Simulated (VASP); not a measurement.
# Ti3Be (I4/mmm) in VASP: a series of runs, part 2 of 2

VASP 6.6.1. Earlier steps stand in the parts before.

### Step 4. Single point, PBEsol

Input file INCAR:

```
SYSTEM = Ti3Be
ALGO = Normal
EDIFF = 1E-7
ENCUT = 520
GGA = PS
ISIF = 2
ISMEAR = -1
LASPH = .True.
LCHARG = .False.
LREAL = .False.
LWAVE = .False.
NBANDS = 27
NELM = 100
PREC = Accurate
SIGMA = 0.15
```

Input file KPOINTS:

```
k-points
0
Gamma
  8 8 8
  0 0 0
```

Input file POSCAR:

```
Ti3Be
1.0
   -1.9252150000      1.9252150000      4.0129940000
    1.9252150000     -1.9252150000      4.0129940000
    1.9252150000      1.9252150000     -4.0129940000
Ti Be
3 1
Direct
    0.7500000000      0.2500000000      0.5000000000
    0.2500000000      0.7500000000      0.5000000000
    0.5000000000      0.5000000000      0.0000000000
    0.0000000000      0.0000000000      0.0000000000
```

Potentials or basis: VASP PAW PBE potentials, release 64 (Ti_sv, Be).

On the command line:

```console
$ cat potpaw_PBE.64/Ti_sv/POTCAR potpaw_PBE.64/Be/POTCAR > POTCAR
$ mpirun -np 1 vasp_std > vasp.out
```

OUTCAR:

```text
SYSTEM = Ti3Be
   EDIFF = 1E-7
   ENCUT = 520
   GGA = PS
   ISIF = 2
   ISMEAR = -1
   LASPH = .True.
   LREAL = .False.
   NELM = 100
   PREC = Accurate

 ion  position               nearest neighbor table
   1  0.750  0.250  0.500-   2 2.72   2 2.72   2 2.72   2 2.72   3 2.78   3 2.78   3 2.78   3 2.78

   2  0.250  0.750  0.500-   1 2.72   1 2.72   1 2.72   1 2.72   3 2.78   3 2.78   3 2.78   3 2.78

   3  0.500  0.500  0.000-   2 2.78   1 2.78   1 2.78   2 2.78   1 2.78   2 2.78   2 2.78   1 2.78

   4  0.000  0.000  0.000-

  LATTYP: Found a body centered tetragonal cell.
 ALAT       =     3.8504300000
 C/A-ratio  =     2.0844394003

  Lattice vectors:

 A1 = (  -1.9252150000,   1.9252150000,   4.0129940000)
 A2 = (   1.9252150000,  -1.9252150000,   4.0129940000)
 A3 = (   1.9252150000,   1.9252150000,  -4.0129940000)

Analysis of symmetry for initial positions (statically):
=====================================================================
 Subroutine PRICEL returns:
 Original cell was already a primitive cell.

 Routine SETGRP: Setting up the symmetry group for a
 body centered tetragonal supercell.

 Subroutine GETGRP returns: Found 16 space group operations
 (whereof 16 operations were pure point group operations)
 out of a pool of 16 trial point group operations.

The static configuration has the point symmetry D_4h.

Analysis of symmetry for dynamics (positions and initial velocities):
=====================================================================
 Subroutine PRICEL returns:
 Original cell was already a primitive cell.

 Routine SETGRP: Setting up the symmetry group for a
 body centered tetragonal supercell.

 Subroutine GETGRP returns: Found 16 space group operations
 (whereof 16 operations were pure point group operations)
 out of a pool of 16 trial point group operations.

The dynamic configuration has the point symmetry D_4h.

 Subroutine INISYM returns: Found 16 space group operations
 (whereof 16 operations are pure point group operations),
 and found     1 'primitive' translations

----------------------------------------------------------------------------------------

                                     Primitive cell

  volume of cell :      59.4959

  direct lattice vectors                    reciprocal lattice vectors
    -1.925215000  1.925215000  4.012994000     0.000000000  0.259711253  0.124595252
     1.925215000 -1.925215000  4.012994000     0.259711253  0.000000000  0.124595252
     1.925215000  1.925215000 -4.012994000     0.259711253  0.259711253  0.000000000

  length of vectors
     4.849435682  4.849435682  4.849435682     0.288051926  0.288051926  0.367287176

  position of ions in fractional coordinates (direct lattice)
     0.750000000  0.250000000  0.500000000
     0.250000000  0.750000000  0.500000000
     0.500000000  0.500000000  0.000000000
     0.000000000  0.000000000  0.000000000

  ion indices of the primitive-cell ions
   primitive index   ion index
                 1           1
                 2           2
                 3           3
                 4           4

----------------------------------------------------------------------------------------

 KPOINTS: k-points

Automatic generation of k-mesh.
 Grid dimensions read from file:
 generate k-points for:    8    8    8

 Generating k-lattice:

  Cartesian coordinates                     Fractional coordinates (reciprocal lattice)
     0.000000000  0.032463907  0.015574407     0.125000000  0.000000000  0.000000000
     0.032463907  0.000000000  0.015574407     0.000000000  0.125000000  0.000000000
     0.032463907  0.032463907  0.000000000     0.000000000  0.000000000  0.125000000

  Length of vectors
     0.036006491  0.036006491  0.045910897

  Shift w.r.t. Gamma in fractional coordinates (k-lattice)
     0.000000000  0.000000000  0.000000000

 Subroutine IBZKPT returns following result:
 ===========================================

 Found     59 irreducible k-points:

 Following reciprocal coordinates:
            Coordinates               Weight
  0.000000  0.000000  0.000000      1.000000
  0.125000  0.000000 -0.000000      8.000000
  0.250000  0.000000 -0.000000      8.000000
  0.375000  0.000000 -0.000000      8.000000
  0.500000  0.000000 -0.000000      4.000000
  0.125000  0.125000 -0.000000      8.000000
[... 16 lines left out ...]
  0.250000  0.125000  0.125000     16.000000
  0.375000  0.125000  0.125000      8.000000
 [... further k-points ...]
   k-points           NKPTS =     59   k-points in BZ     NKDIM =     59   number of bands    NBANDS=     27
   number of dos      NEDOS =    301   number of ions     NIONS =      4
   total plane-waves  NPLWV =  46656
   dimension x,y,z NGX =    36 NGY =   36 NGZ =   36
   dimension x,y,z NGXF=    72 NGYF=   72 NGZF=   72
   ions per type =               3   1
   NGX,Y,Z   is equivalent  to a cutoff of  12.34, 12.34, 12.34 a.u.
   NGXF,Y,Z  is equivalent  to a cutoff of  24.68, 24.68, 24.68 a.u.
 SYSTEM =  Ti3Be
   PREC   = accura    normal or accurate (medium, high low for compatibility)
   ISTART =      0    job   : 0-new  1-cont  2-samecut
   ICHARG =      2    charge: 1-file 2-atom 10-const
   ISPIN  =      1    spin polarized calculation?
   LNONCOLLINEAR =      F non collinear calculations
   LSORBIT =      F    spin-orbit coupling
   LASPH  =      T    aspherical Exc in radial PAW
   ENCUT  =  520.0 eV  38.22 Ry    6.18 a.u.   9.02  9.02  9.02*2*pi/ulx,y,z
   NELM   =    100;   NELMIN=  2; NELMDL= -5     # of ELM steps
   EDIFF  = 0.1E-06   stopping-criterion for ELM
   LREAL  =      F    real-space projection
   EDIFFG = 0.1E-05   stopping-criterion for IOM
   NSW    =      0    number of steps for IOM
   IBRION =     -1    ionic relax: 0-MD 1-quasi-New 2-CG
   NFREE  =      0    steps in history (QN), initial steepest desc. (CG)
   ISIF   =      2    stress and relaxation
   ISYM   =      2    0-nonsym 1-usesym 2-fastsym
   POTIM  = 0.5000    time-step for ionic-motion
   TEBEG  =    0.0;   TEEND  =   0.0 temperature during run
   PSTRESS=    0.0 pullay stress
   NELECT =      38.0000    total number of electrons
   NUPDOWN=      -1.0000    fix difference up-down
   EMIN   =  10.00;   EMAX   =-10.00  energy-range for DOS
   EFERMI =   0.00;   METHOD = LEGACY
   ISMEAR =    -1;   SIGMA  =   0.15  broadening in eV -4-tet -1-fermi 0-gaus
   EFERMI_NEDOS =   21; number of points for ismear=-14 and -15
   IALGO  =     38    algorithm
   IMIX   =      4    mixing-type and parameters
     AMIX     =   0.40;   BMIX     =  1.00
     AMIX_MAG =   1.60;   BMIX_MAG =  1.00
  volume/ion in A,a.u.               =      14.87       100.37
  Fermi-wavevector in a.u.,A,eV,Ry     =   1.409853  2.664235 27.044087  1.987684
  Thomas-Fermi vector in A             =   2.531866
   LORBIT       =      0    0 simple, 1 ext, 2 COOP (PROOUT), +10 PAW based schemes
   GGA     = PS    functional components
   LHFCALC =     F    Hartree Fock is set to
   AEXX    =    0.0000 exact exchange contribution
   IVDW    =     0    specifies the selected vdW correction
   LEPSILON=     F    determine dielectric tensor
   LRPA    =     F    only Hartree local field effects (RPA)
 non-spin polarized calculation
  energy-cutoff  :      520.00
  volume of cell :       59.50
 maximum number of plane-waves:      1611
   NGX = 19   NGY = 19   NGZ = 19

 number of electron      37.9999996 magnetization

 Free energy of the ion-electron system (eV)
  ---------------------------------------------------
  ext. energy  EPLUGINS =         0.00000000
  ---------------------------------------------------
  free energy    TOTEN  =       -29.20589895 eV

  energy without entropy =      -28.91010563  energy(sigma->0) =      -29.05800229

 E-fermi :   7.7777     XC(G=0): -11.5314

 val. band max:        7.7724753617   @ k =   0.2500   0.2500  -0.0000
 cond. band min:       7.7778972167   @ k =   0.3750   0.1250   0.1250
 fundamental gap:      0.0054218550
 Fermi energy:         7.7776873518

 k-point     1 :       0.0000    0.0000    0.0000
  band No.  band energies     occupation
      1     -48.4938      2.00000
      2     -48.2899      2.00000
      3     -48.2450      2.00000
      4     -25.1066      2.00000
      5     -24.9822      2.00000
      6     -24.9822      2.00000
[... 709 lines left out ...]
     26      10.4340      0.00000
     27      10.8369      0.00000

 [... further k-points ...]

------------------------ aborting loop because EDIFF is reached ----------------------------------------

  FORCE on cell =-STRESS in cart. coord.  units (eV):
  Direction    XX          YY          ZZ          XY          YZ          ZX
  --------------------------------------------------------------------------------------
  -------------------------------------------------------------------------------------
  Total       -1.2374149     -1.2374149     -0.8489212      0.0000000      0.0000000      0.0000000
  in kB      -33.3226065    -33.3226065    -22.8607762      0.0000000      0.0000000      0.0000000
  external PRESSURE =     -29.8353297 kB  Pullay stress =       0.0000000 kB

 VOLUME and BASIS-vectors are now :
 -----------------------------------------------------------------------------
  energy-cutoff  :      520.00
  volume of cell :       59.50
      direct lattice vectors                 reciprocal lattice vectors
    -1.925215000  1.925215000  4.012994000     0.000000000  0.259711253  0.124595252
     1.925215000 -1.925215000  4.012994000     0.259711253  0.000000000  0.124595252
     1.925215000  1.925215000 -4.012994000     0.259711253  0.259711253  0.000000000

 POSITION                                       TOTAL-FORCE (eV/Angst)
 -----------------------------------------------------------------------------------
     -0.00000      1.92522      2.00650         0.000000      0.000000      0.000000
      1.92522     -0.00000      2.00650        -0.000000      0.000000      0.000000
      0.00000      0.00000      4.01299         0.000000     -0.000000     -0.000000
      0.00000      0.00000      0.00000         0.000000     -0.000000     -0.000000
 -----------------------------------------------------------------------------------
    total drift:                               -0.000000      0.000000     -0.000000

  FREE ENERGIE OF THE ION-ELECTRON SYSTEM (eV)
  ---------------------------------------------------
  free  energy   TOTEN  =       -29.2058989504 eV

  energy  without entropy=      -28.9101056276  energy(sigma->0) =      -29.05800229
```

Run time: 4.8 min. Hardware: 1 thread of AMD EPYC 7R43 (Zen 3), shared host; peak memory 0.21 GiB.

Results:

```yaml
Free_energy: -29.2059 eV
Pressure: -3.0 GPa
Band_gap_on_the_k_mesh: zero (bands 19 and 20 overlap by 0.35 eV)
```

Levels at points of the mesh, in eV from the Fermi level:
```
           k point  band 15  band 16  band 17  band 18  band 19  band 20  band 21  band 22  band 23  band 24
(0.00, 0.00, 0.00)    -2.20    -1.13    -0.88    -0.88     0.01     0.49     0.49     1.71     2.15     2.50
(0.50, 0.00, 0.00)    -2.01    -1.05    -1.02    -0.48    -0.34     0.85     0.90     1.01     1.28     2.09
(0.50, 0.50, 0.00)    -1.77    -1.43    -1.12    -0.40    -0.09     0.43     0.74     0.89     1.46     1.92
(0.50, 0.50, 0.50)    -2.57    -1.34    -1.10    -1.10    -0.74     0.98     1.53     1.75     1.75     2.59
```

Caveat: the PAW data sets were made with another functional, which shifts forces and pressure a little.

### Step 5. The runs side by side

| level | potentials or basis | gap on the mesh (eV) | pressure (GPa) |
| --- | --- | --- | --- |
| BLYP | VASP PAW PBE potentials, release 64 (Ti_sv, Be) | none | 3.7 |
| LDA | VASP PAW LDA potentials, release 64 (Ti_sv, Be) | none | -7.1 |
| PBEsol | VASP PAW PBE potentials, release 64 (Ti_sv, Be) | none | -3.0 |

Alike in all rows: task single point; no spin polarisation; cell as given; k mesh 8 × 8 × 8; cutoff (eV) 520; smearing fermi-dirac 0.15 eV.

Caveats: the PAW data sets were made with another functional, which shifts forces and pressure a little (at least some runs); the cell stands under pressure (at least some runs); the cell stands under tension (at least some runs).

Total energies depend on the potentials used, so only differences within one code and one set of settings carry meaning.
